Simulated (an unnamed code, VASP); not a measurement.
## Cross-check of CuI between VASP and the unnamed code

Aim: how closely do two programs agree when they are given the same cell, functional and k mesh? The structure shown comes from an earlier run, which isn't shown and may have moved the atoms alone.

Calculated with the unnamed code; plane waves, with VASP 6.6.1 beside it; PBEsol.

### 1. Set-up

The structure is cubic, space group F-43m (No. 216). The conventional cell has a = 6.183 Å, b = 6.183 Å, c = 6.183 Å, α = 90.00°, β = 90.00°, γ = 90.00°. Cu has 4 I at 2.68 Å nearest. Nearest to I lie 4 Cu at 2.68 Å. Farther neighbours and most contacts between anions are not listed.

### 2. The unnamed code: elastic constants, PBEsol

The unnamed code runs on its default PAW (the set named soft_2) files.

Elastic constants are differences of stresses under small strains, so they test the stress and the mesh.

Input file input.yaml:

```yaml
crystal:
  lattice:
    - [0.0, 3.0912668213, 3.0912668213]
    - [3.0912668213, 0.0, 3.0912668213]
    - [3.0912668213, 3.0912668213, 0.0]
  atoms:
    - { symbol: Cu, position: [0.25, 0.25, 0.25] }
    - { symbol: I, position: [0.0, 0.0, 0.0] }
kpoints:
  mp_grid: { grid: [8, 8, 8] }
hamiltonian:
  xc: pbesol
scf:
  occupations: { method: fermi_dirac, width: 1.0 }
output:
  forces: true
  stress: true
  eigenvalues: true
elastic:
  mode: relaxed_ion
  stencil: two_point
```

Started as:

```console
dft run input.yaml --threads 4 --pin off --max-ram 8192MiB --backend cpu --events-out ev --progress --plain --runs-dir out
```

Numbers of over 12 decimals in the logs are rounded to 6 here.

What it wrote:

```text
band count auto-derived: 39 (N_el = 36.0; filled up to band 18; 22 by the electrons, moments and atoms)
Engine: dft, x86_64-unknown-linux-gnu
Pseudopotentials: kind: paw
Pseudopotential: Cu, paw, valence charge 19, recommended cutoff 420 eV (normal), Cu.paw
Pseudopotential: I, paw, valence charge 17, recommended cutoff 420 eV (normal), I.paw
Functional definition: PBEsol
  exchange = pbesol_x
  correlation = pbesol_c
Crystal: 2 atoms, lattice volume = 59.080 Å³
Basis set: ecut = 420 eV, 1139 PW (Γ), exchange–correlation on 60×60×60 points (8 copies of the dense FFT grid, shifted against one another)
Bands: 39, of which v1, the nominal top of the filled ones, is band 18 counted from 1 (17 counted from 0)
Symmetry: 24 space group operations
Space group: F-43m (ITA 216), of the structure as read, at distance tolerance 3.9e-5 Å
k-points: 29 of 512 (time reversal used)
Non-local potential: Cu, projectors of the file, l = 0: 3, l = 1: 2, l = 2: 3, l = 3: 1
Non-local potential: I, projectors of the file, l = 0: 2, l = 1: 2, l = 2: 2, l = 3: 2
PAW form: soft (Blöchl's): semilocal exchange-correlation on the pseudo side does not see the compensation charge
PAW frozen core: Cu, regenerated for the run's functional, and the local potential with it (the file was generated under x = pbe(κ = 0.804, μ = 0.219515), c = pbe(β = 0.066725))
PAW frozen core: I, regenerated for the run's functional, and the local potential with it (the file was generated under x = pbe(κ = 0.804, μ = 0.219515), c = pbe(β = 0.066725))
PAW one-centre angular grid: Cu, 590 points (default); XC on 64 Gauss nodes
PAW one-centre angular grid: I, 590 points (default); XC on 64 Gauss nodes
Initial density: superposition of atomic densities (neutral atoms: chi_scale 0, normalization atom), corrected by the library's trained network
Initial wavefunctions: pseudopotential atomic-orbital guess
Functional: x = pbesol(κ = 0.804, μ = 0.123457), c = pbesol(β = 0.046)
SCF iter   1: F=—  HF=-14022.504870 eV  |F-HF|=—  |Δ(HF+E_count)|=         —  Δρ=6.60e-2  dr2=1.88e0  ethr=1.77e-3  ⟨swp⟩=7.8  Hψ=5505  notcnv=0
preconditioner: auto → LDOS  [metal: Δε(μ)=0.311 eV  Ē_g=18.092 eV  σ=1.000 eV  W_gap=0.08  n_scr=14 (ndim 8)  ℏωp=20.5 eV  f_vac=0.193  D(μ)=1.05/eV (n_scr^D=8)  β→1.0]
SCF iter   2: F=—  HF=-14022.546684 eV  |F-HF|=—  |Δ(HF+E_count)|=   4.18e-2  Δρ=6.17e-2  dr2=1.10e0  ethr=1.77e-3  ⟨swp⟩=2.0  Hψ=2207  notcnv=0
preconditioner: auto → none  [metal: Δε(μ)=0.663 eV  Ē_g=19.074 eV  σ=1.000 eV  W_gap=0.16  n_scr=14 (ndim 8)  ℏωp=20.5 eV  f_vac=0.193  D(μ)=0.64/eV (n_scr^D=0)  β→0.5]
SCF iter   3: F=—  HF=-14022.270837 eV  |F-HF|=—  |Δ(HF+E_count)|=   2.76e-1  Δρ=1.19e-2  dr2=4.12e-2  ethr=1.77e-3  ⟨swp⟩=2.0  Hψ=1550  notcnv=0
SCF iter   4: F=—  HF=-14022.266458 eV  |F-HF|=—  |Δ(HF+E_count)|=   4.38e-3  Δρ=3.22e-3  dr2=5.29e-3  ethr=1.14e-4  ⟨swp⟩=2.1  Hψ=1551  notcnv=0
SCF iter   5: F=—  HF=-14022.266145 eV  |F-HF|=—  |Δ(HF+E_count)|=   3.14e-4  Δρ=4.73e-4  dr2=8.44e-5  ethr=1.47e-5  ⟨swp⟩=1.0  Hψ=1284  notcnv=0
SCF iter   6: F=—  HF=-14022.266264 eV  |F-HF|=—  |Δ(HF+E_count)|=   1.19e-4  Δρ=1.97e-4  dr2=1.40e-5  ethr=2.35e-7  ⟨swp⟩=2.0  Hψ=1533  notcnv=0
SCF iter   7: F=—  HF=-14022.266261 eV  |F-HF|=—  |Δ(HF+E_count)|=   2.82e-6  Δρ=6.52e-6  dr2=2.06e-8  ethr=3.89e-8  ⟨swp⟩=1.0  Hψ=1132  notcnv=0
SCF iter   8: F=—  HF=-14022.266259 eV  |F-HF|=—  |Δ(HF+E_count)|=   1.32e-6  Δρ=1.72e-6  dr2=1.37e-9  ethr=5.72e-11  ⟨swp⟩=2.7  Hψ=1783  notcnv=0
SCF iter   9: F=—  HF=-14022.266259 eV  |F-HF|=—  |Δ(HF+E_count)|=  1.62e-10  Δρ=1.99e-7  dr2=1.99e-11  ethr=3.80e-12  ⟨swp⟩=2.6  Hψ=1677  notcnv=0
SCF iter  10: F=—  HF=-14022.266259 eV  |F-HF|=—  |Δ(HF+E_count)|=  1.09e-11  Δρ=2.43e-8  dr2=2.26e-13  ethr=5.54e-14 (applied; sched 1.00e-12)  ⟨swp⟩=2.3  Hψ=1571  notcnv=0
[...]
SCF 1 converged in 11 iterations: F = -14022.266259 eV  dr2 = 3.34e-16
  greatest PAW one-centre occupation: 1.000 electrons in one spin orbital (limit 2), on the Cu atom at site 0 (counted from 0), in its partial waves of l = 0
Crystal: 2 atoms, lattice volume = 58.962 Å³
Symmetry: 8 space group operations
k-points: 59 of 512 (time reversal used)
Initial density: handed on by an earlier stage of this run
Initial wavefunctions: those handed on with the density
[...]
preconditioner: auto → none  [metal: Δε(μ)=0.704 eV  Ē_g=18.625 eV  σ=1.000 eV  W_gap=0.17  n_scr=14 (ndim 8)  ℏωp=20.5 eV  f_vac=0.172  D(μ)=0.80/eV (n_scr^D=0)]
[...]
SCF 9 converged in 11 iterations: F = -14022.266246 eV  dr2 = 1.23e-15
relax step   1: F+E_penalty+E_count = -14022.26624588 eV  Δ(F+E_penalty+E_count) = +0.000e0 eV  max|allowed force component| = 6.384e-3 eV/Å  Δτ_max = 0.0000 Å  (11 SCF iters, accepted)
[...]
SCF iter   5: F=—  HF=-14022.266256 eV  |F-HF|=—  |Δ(HF+E_count)|=   1.46e-9  Δρ=7.50e-6  dr2=2.30e-8  ethr=4.27e-11  ⟨swp⟩=2.1  Hψ=4485  notcnv=0
SCF iter   6: F=—  HF=-14022.266256 eV  |F-HF|=—  |Δ(HF+E_count)|=   3.13e-9  Δρ=3.08e-6  dr2=3.82e-9  ethr=4.27e-11  ⟨swp⟩=1.0  Hψ=3705  notcnv=0
SCF iter   7: F=—  HF=-14022.266256 eV  |F-HF|=—  |Δ(HF+E_count)|=  5.73e-10  Δρ=5.98e-7  dr2=1.50e-10  ethr=1.06e-11  ⟨swp⟩=1.0  Hψ=3705  notcnv=0
SCF iter   8: F=—  HF=-14022.266256 eV  |F-HF|=—  |Δ(HF+E_count)|=  2.18e-11  Δρ=7.94e-8  dr2=2.51e-12  ethr=4.17e-13 (applied; sched 1.00e-12)  ⟨swp⟩=2.1  Hψ=4133  notcnv=0
SCF iter   9: F=-14022.266256 eV  HF=-14022.266256 eV  |F-HF|=3.64e-12  |Δ(HF+E_count)|=  7.28e-12  Δρ=1.15e-8  dr2=7.67e-14  ethr=1.00e-12  ⟨swp⟩=3.4  Hψ=11848  notcnv=0
SCF 10 converged in 9 iterations: F = -14022.266256 eV  dr2 = 7.67e-14
relax step   2: F+E_penalty+E_count = -14022.26625558 eV  Δ(F+E_penalty+E_count) = -9.697e-6 eV  max|allowed force component| = 3.556e-6 eV/Å  Δτ_max = 0.0015 Å  (9 SCF iters, accepted)
iter 1 solved again at ethr=1.00e-12 eV; its pass at ethr=3.10e-3 eV (dr2=2.96e-13 eV) is discarded
SCF iter   1: F=—  HF=-14022.266256 eV  |F-HF|=—  |Δ(HF+E_count)|=         —  Δρ=3.44e-8  dr2=2.47e-13  ethr=1.00e-12  ⟨swp⟩=2.0  Hψ=15088  notcnv=0
SCF iter   2: F=—  HF=-14022.266256 eV  |F-HF|=—  |Δ(HF+E_count)|=   5.60e-7  Δρ=3.65e-8  dr2=4.37e-13  ethr=6.86e-16 (applied; sched 1.00e-12)  ⟨swp⟩=3.0  Hψ=7080  notcnv=0
SCF iter   3: F=—  HF=-14022.266256 eV  |F-HF|=—  |Δ(HF+E_count)|=  5.46e-12  Δρ=1.62e-8  dr2=1.02e-13  ethr=1.21e-15 (applied; sched 1.00e-12)  ⟨swp⟩=2.0  Hψ=4180  notcnv=0
SCF iter   4: F=-14022.266256 eV  HF=-14022.266256 eV  |F-HF|=1.82e-12  |Δ(HF+E_count)|=  3.64e-12  Δρ=9.21e-9  dr2=1.64e-14  ethr=1.00e-12  ⟨swp⟩=3.0  Hψ=7411  notcnv=0
SCF 11 converged in 4 iterations: F = -14022.266256 eV  dr2 = 1.64e-14
SCF converged after 11 iterations
Free energy (F): -14022.266259 eV
Harris-Foulkes:  -14022.266259 eV  (|F-HF|=1.82e-12)
Internal energy: -14019.012850 eV  (E = F + TS)
E sigma→0 (E₀):  -14020.639555 eV
Entropy (-TS):   -3.253409 eV (-1626.705 meV/atom)
Fermi energy:    8.297546 eV
--- Per-component energies (eV) ---
  E_band       = -910.743159
  E_kinetic    = 487.604164
  E_local      = -7730.240365  (includes V_loc(G=0)·N_el)
  E_nonlocal   = 308.612738
  E_hartree    = 3568.837669
  E_xc         = -213.294039
  E_vxc        = -240.000405  (∫ρ·V_xc dr)
  E_paw        = -6367.336519  (= ΣΔE_a)
  E_vpaw       = -874.394900  (= ΣTr[D̂ρ^β])
  E_aug_tail   = 0.000271  (compensation charges beyond the density's cutoff)
  E_ewald      = -4073.815114
  E_core_change = 0.618344  (= ΣΔE_core)
  E_smearing   = -3.253409  (= −TS)
  E_closure    = 0.000000  (closes the sum)
  Σ components = -14022.266259   (vs F -14022.266259, Δ=0.00e0)
--- Forces (eV/Å), atoms counted from 1 ---
  atom   1  Cu     0.00000000    -0.00000000     0.00000000
  atom   2  I      0.00000000    -0.00000000    -0.00000000
  max |Σ_I F_I| component: 4.63e-17 eV/Å
--- Stress (GPa, compression-positive) ---
       -0.005541       0.000000      -0.000000
       -0.000000      -0.005541       0.000000
       -0.000000       0.000000      -0.005541
  P = ⅓ Tr σ = -0.0055 GPa (-0.055 kbar)
--- Band table (eV; the first three rows and the last of 29) ---
  k-point 0: bands = [... 14 lower, 4.5853, 6.6048, 6.6048, 6.6048, 7.8783, 11.9476, 11.9476, 11.9476, ... 17 higher]
  k-point 1: bands = [... 14 lower, 4.5813, 5.9293, 6.4960, 6.4960, 8.5811, 11.7957, 12.1477, 12.1477, ... 17 higher]
  k-point 2: bands = [... 14 lower, 4.5796, 5.1884, 6.2533, 6.2533, 9.0935, 12.3266, 12.4633, 12.4633, ... 17 higher]
  k-point 28: bands = [... 14 lower, 4.6593, 4.7000, 4.7826, 5.2248, 11.2582, 11.6074, 12.9294, 13.3929, ... 17 higher]
--- Elastic constants: 2 strain directions × 2 members + reference (group order 24) ---
  dense FFT box of the reference and of every strained cell: 30×30×30
  strains applied: 11, 23; error gains: componentwise 1.00 (the most a stress slope's error grows in a printed constant), spectral 1.73 (1 for all six strains in a standard setting)
  C = ∂σ_k/∂η_j (tension-positive GPa; Voigt order 11 22 33 23 13 12):
        27.660     23.149     23.149     -0.000     -0.000     -0.000
        23.149     27.660     23.149      0.000     -0.000     -0.000
        23.149     23.149     27.660      0.000     -0.000     -0.000
         0.000     -0.000     -0.000      5.171      0.000      0.000
         0.000      0.000     -0.000     -0.000      5.171      0.000
         0.000     -0.000      0.000      0.000      0.000      5.171
  reference stress σ⁰ (GPa):      0.006      0.006      0.006     -0.000      0.000      0.000
  C* (energy form; C + prestress term) asymmetry max|C*_kj − C*_jk| = 1.066e-14 GPa — a small one proves nothing (zero by symmetry where the batch's group is 432, −43m or m−3m); a large one is finite-difference/SCF noise where every solve meets its electron count
  moduli (Voigt/Reuss/Hill, GPa): K = 24.65/24.65/24.65   G = 4.00/3.41/3.71   E = 10.59   ν = 0.428
  mechanically stable: yes (min eigenvalue of sym C = 4.51 GPa)
  strain η (Voigt 11):  stress-route row diagonal C_11 = 27.66 GPa, energy-path curvature d²(F+E_count+ΔE)/dδ²/Ω₀ = 28.44 GPa
         δ    σ_11 (GPa)             F (eV)   n_scf  n_hpsi   n_pw
    -2.000e-3      -0.0501      -14022.2662450       8   35545   1174   relax 0 steps, max|allowed force component| 1.21e-17 eV/Å
     2.000e-3       0.0605      -14022.2662321       9   37535   1175   relax 0 steps, max|allowed force component| 1.21e-17 eV/Å
  strain η (Voigt 23):  stress-route row diagonal C_44 = 5.17 GPa, energy-path curvature d²(F+E_count+ΔE)/dδ²/Ω₀ = 5.62 GPa
         δ    σ_23 (GPa)             F (eV)   n_scf  n_hpsi   n_pw
    -2.000e-3      -0.0103      -14022.2662556       4   34782   1174   relax 4 steps, max|allowed force component| 3.34e-8 eV/Å
     2.000e-3       0.0103      -14022.2662556       4   34579   1174   relax 2 steps, max|allowed force component| 3.56e-6 eV/Å
```

Elapsed: 87 s, on 4 threads of Intel Xeon at 2.50GHz (Skylake/Cascade Lake), shared host; peak memory 0.61 GiB.

(Part 1 of 2 ends here.)

[Lines on the potential files, build, host, timing and source positions are cut from VASP's logs without a mark.]

[Logs are printed without paths, hosts, clocks, repeated set-up lines and the standing remarks that a program may print on its own settings, such as how far it seeks lower states.]

[Hosts, paths, dates, database ids (printed as entryN), source tags and the programs' standing remarks are cut or masked in the printed files.]

[VASP runs that did not converge can be left out without a line of their own.]
